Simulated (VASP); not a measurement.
# Vibrations of TlInTe2: a test of the settings

Aim: test the modes of TlInTe2 against the numerical settings. The starting structure is a measured crystal structure from the Crystallography Open Database.

Program: VASP 6.6.1. Level of theory: Kohn-Sham DFT with plane waves and PAW; LDA. Results are calculated unless marked as measured.

## Step 1: Starting point

It takes space group I4/mcm (No. 140, tetragonal). The conventional cell has a = 8.478 Å, b = 8.478 Å, c = 7.186 Å, α = 90.00°, β = 90.00°, γ = 90.00°. Nearest to Tl lie 2 Tl at 3.59 Å and 8 Te at 3.59 Å. Te has 2 In at 2.81 Å and 4 Tl at 3.59 Å nearest. Nearest to In lie 4 Te at 2.81 Å. Farther neighbours and most contacts between anions are not listed.

Structure file:

```cif
data_structure
_symmetry_space_group_name_H-M 'I4/mcm'
_symmetry_Int_Tables_number 140
_cell_length_a 8.4780
_cell_length_b 8.4780
_cell_length_c 7.1855
_cell_angle_alpha 90.000
_cell_angle_beta 90.000
_cell_angle_gamma 90.000
_cell_volume 516.47
loop_
_atom_site_label
_atom_site_type_symbol
_atom_site_symmetry_multiplicity
_atom_site_Wyckoff_symbol
_atom_site_fract_x
_atom_site_fract_y
_atom_site_fract_z
_atom_site_occupancy
Tl1 Tl 4 a 0.00000 0.00000 0.75000 1
Te1 Te 8 h 0.18000 0.32000 0.50000 1
In1 In 4 b 0.50000 0.00000 0.25000 1
```

## Step 2: Reference modes

The cell comes from a relaxation at this level, not shown (242.62 Å³).

Contents of INCAR:

```
SYSTEM = TlInTe2
PREC = Accurate
ENCUT = 450
EDIFF = 1E-08
NELM = 100
ISMEAR = 0
SIGMA = 0.03
LREAL = .FALSE.
ALGO = Normal
GGA = CA
NBANDS = 47
LORBIT = 11
LWAVE = .FALSE.
LCHARG = .FALSE.
KPAR = 8
IBRION = 6
NFREE = 2
POTIM = 0.015
NSW = 1
ISIF = 2
```

Contents of POSCAR:

```
TlInTe2
1.0
   -4.1488824665      4.1488824665      3.5237705188
    4.1488824665     -4.1488824665      3.5237705188
    4.1488824665      4.1488824665     -3.5237705188
Tl Te In
2 4 2
Direct
    0.7500000000      0.7500000000      0.0000000000
    0.2500000000      0.2500000000      0.0000000000
    0.8138929757      0.6861070243      0.5000000000
    0.3138929757      0.8138929757      0.1277859516
    0.1861070243      0.3138929757      0.5000000000
    0.6861070243      0.1861070243      0.8722140484
    0.2500000000      0.7500000000      0.5000000000
    0.7500000000      0.2500000000      0.5000000000
```

Contents of KPOINTS:

```
Automatic mesh
0
Gamma
4 4 4
0 0 0
```

PAW data sets: Tl_d, Te and In_d (LDA family, release 64).

Run with:

```sh
> mpirun -np 8 vasp_std
```

What it wrote:

```text
[banner, memory and clock lines left out]
running    8 mpi-ranks, on    1 nodes
 distrk:  each k-point on    1 cores,    8 groups
 distr:  one band on    1 cores,    1 groups

 POSCAR found type information on POSCAR TlTeIn
 POSCAR found :  3 types and       8 ions
|                                                                             |
|           W    W    AA    RRRRR   N    N  II  N    N   GGGG   !!!           |
|           W    W   A  A   R    R  NN   N  II  NN   N  G    G  !!!           |
|           W    W  A    A  R    R  N N  N  II  N N  N  G       !!!           |
|           W WW W  AAAAAA  RRRRR   N  N N  II  N  N N  G  GGG   !            |
|           WW  WW  A    A  R   R   N   NN  II  N   NN  G    G                |
|           W    W  A    A  R    R  N    N  II  N    N   GGGG   !!!           |
|                                                                             |
|     For optimal performance we recommend to set                             |
|       NCORE = 2 up to number-of-cores-per-socket                            |
|     NCORE specifies how many cores store one orbital (NPAR=cpu/NCORE).      |
|     This setting can greatly improve the performance of VASP for DFT.       |
|     The default, NCORE=1 might be grossly inefficient on modern             |
|     multi-core architectures or massively parallel machines. Do your        |
|     Unfortunately you need to use the default for GW and RPA                |
|     calculations (for HF NCORE is supported but not extensively tested      |
|     yet).                                                                   |
|                                                                             |

 LDA part: xc-table for (Slater(with rela. corr.)+CA(PZ))
 , standard interpolation
 POSCAR, INCAR and KPOINTS ok, starting setup
 FFT: planning ... GRIDC
 FFT: planning ... GRID_SOFT
 FFT: planning ... GRID
 WAVECAR not read
 entering main loop
       N       E                     dE             d eps       ncg     rms          rms(c)
DAV:   1     0.597057039396E+03    0.59706E+03   -0.31269E+04  1222   0.145E+03
DAV:   2     0.408430583864E+02   -0.55621E+03   -0.53744E+03  1244   0.370E+02
DAV:   3    -0.267311160303E+02   -0.67574E+02   -0.65151E+02  1481   0.136E+02
DAV:   4    -0.303283964975E+02   -0.35973E+01   -0.35807E+01  1493   0.294E+01
DAV:   5    -0.305021223709E+02   -0.17373E+00   -0.17369E+00  1791   0.724E+00    0.111E+01
DAV:   6    -0.300814853863E+02    0.42064E+00   -0.72399E-01  1655   0.809E+00    0.712E+00
DAV:   7    -0.300246329568E+02    0.56852E-01   -0.49827E-01  1771   0.369E+00    0.113E+00
DAV:   8    -0.300162821778E+02    0.83508E-02   -0.82816E-02  1570   0.207E+00    0.900E-01
DAV:   9    -0.300157881515E+02    0.49403E-03   -0.86063E-03  1488   0.394E-01    0.269E-01
DAV:  10    -0.300157578672E+02    0.30284E-04   -0.60498E-04  1731   0.172E-01    0.162E-01
DAV:  11    -0.300157580301E+02   -0.16289E-06   -0.15341E-04  1783   0.107E-01    0.421E-02
DAV:  12    -0.300157481297E+02    0.99004E-05   -0.31146E-05  1665   0.475E-02    0.173E-02
DAV:  13    -0.300157484012E+02   -0.27145E-06   -0.38109E-06  1483   0.739E-03    0.457E-03
DAV:  14    -0.300157483683E+02    0.32918E-07   -0.29204E-07  1865   0.331E-03    0.299E-03
DAV:  15    -0.300157483652E+02    0.31150E-08   -0.20675E-08  1045   0.726E-04
   1 F= -.30015748E+02 E0= -.30015748E+02  d E =-.127954E-12
[... from here on, the cycles between the ionic steps are left out ...]
   2 F= -.30015636E+02 E0= -.30015636E+02  d E =-.829534E-13
   3 F= -.30015636E+02 E0= -.30015636E+02  d E =-.614415E-13
   4 F= -.30015640E+02 E0= -.30015640E+02  d E =-.252842E-13
   5 F= -.30015640E+02 E0= -.30015640E+02  d E =-.238802E-13
   6 F= -.30015232E+02 E0= -.30015232E+02  d E =-.468818E-13
   7 F= -.30015245E+02 E0= -.30015245E+02  d E =-.969118E-13
   8 F= -.30015248E+02 E0= -.30015248E+02  d E =-.241048E-13
   9 F= -.30015248E+02 E0= -.30015248E+02  d E =-.268197E-13
  10 F= -.30015151E+02 E0= -.30015151E+02  d E =-.216605E-13
  11 F= -.30015151E+02 E0= -.30015151E+02  d E =-.240835E-13
  12 F= -.30014870E+02 E0= -.30014870E+02  d E =-.669798E-13
 Finite differences progress:
  Degree of freedom:   6/  6
  Displacement:        1/  2
  Total:              11/ 12
 bond charge predicted
       N       E                     dE             d eps       ncg     rms          rms(c)
DAV:   1    -0.300026963485E+02    0.12174E-01   -0.42053E+00  1991   0.592E+00    0.650E-01
DAV:   2    -0.300150507248E+02   -0.12354E-01   -0.13224E-01  2508   0.198E+00    0.215E-01
DAV:   3    -0.300149333885E+02    0.11734E-03   -0.19068E-03  2529   0.526E-01    0.163E-01
DAV:   4    -0.300148675075E+02    0.65881E-04   -0.29214E-04  2294   0.229E-01    0.847E-02
DAV:   5    -0.300148701551E+02   -0.26476E-05   -0.83200E-05  2445   0.483E-02    0.440E-02
DAV:   6    -0.300148697965E+02    0.35858E-06   -0.53601E-06  2428   0.249E-02    0.622E-03
DAV:   7    -0.300148698116E+02   -0.15106E-07   -0.13713E-06  2554   0.141E-02    0.347E-03
DAV:   8    -0.300148698343E+02   -0.22684E-07   -0.30768E-07  1912   0.382E-03    0.265E-03
DAV:   9    -0.300148698323E+02    0.20300E-08   -0.45042E-08  1418   0.216E-03
  13 F= -.30014870E+02 E0= -.30014870E+02  d E =-.664839E-13
 Finite differences progress:
  Degree of freedom:   6/  6
  Displacement:        2/  2
  Total:              12/ 12
```

Elapsed: 4.8 min, on 8 MPI ranks of Intel Xeon Platinum 8124M at 3.00GHz (Skylake/Cascade Lake), shared host; peak memory 4.3 GiB.

Lines that name or quote the potential files are left out of all logs, and their timing lines are given in words.

(Part 1 of 3 ends here.)

[Lines on the potential files, build, host, timing and source positions are cut from VASP's logs without a mark.]

[Logs are printed without paths, hosts, clocks, repeated set-up lines and the standing remarks that a program may print on its own settings, such as how far it seeks lower states.]

[Hosts, paths, dates, database ids (printed as entryN), source tags and the programs' standing remarks are cut or masked in the printed files.]
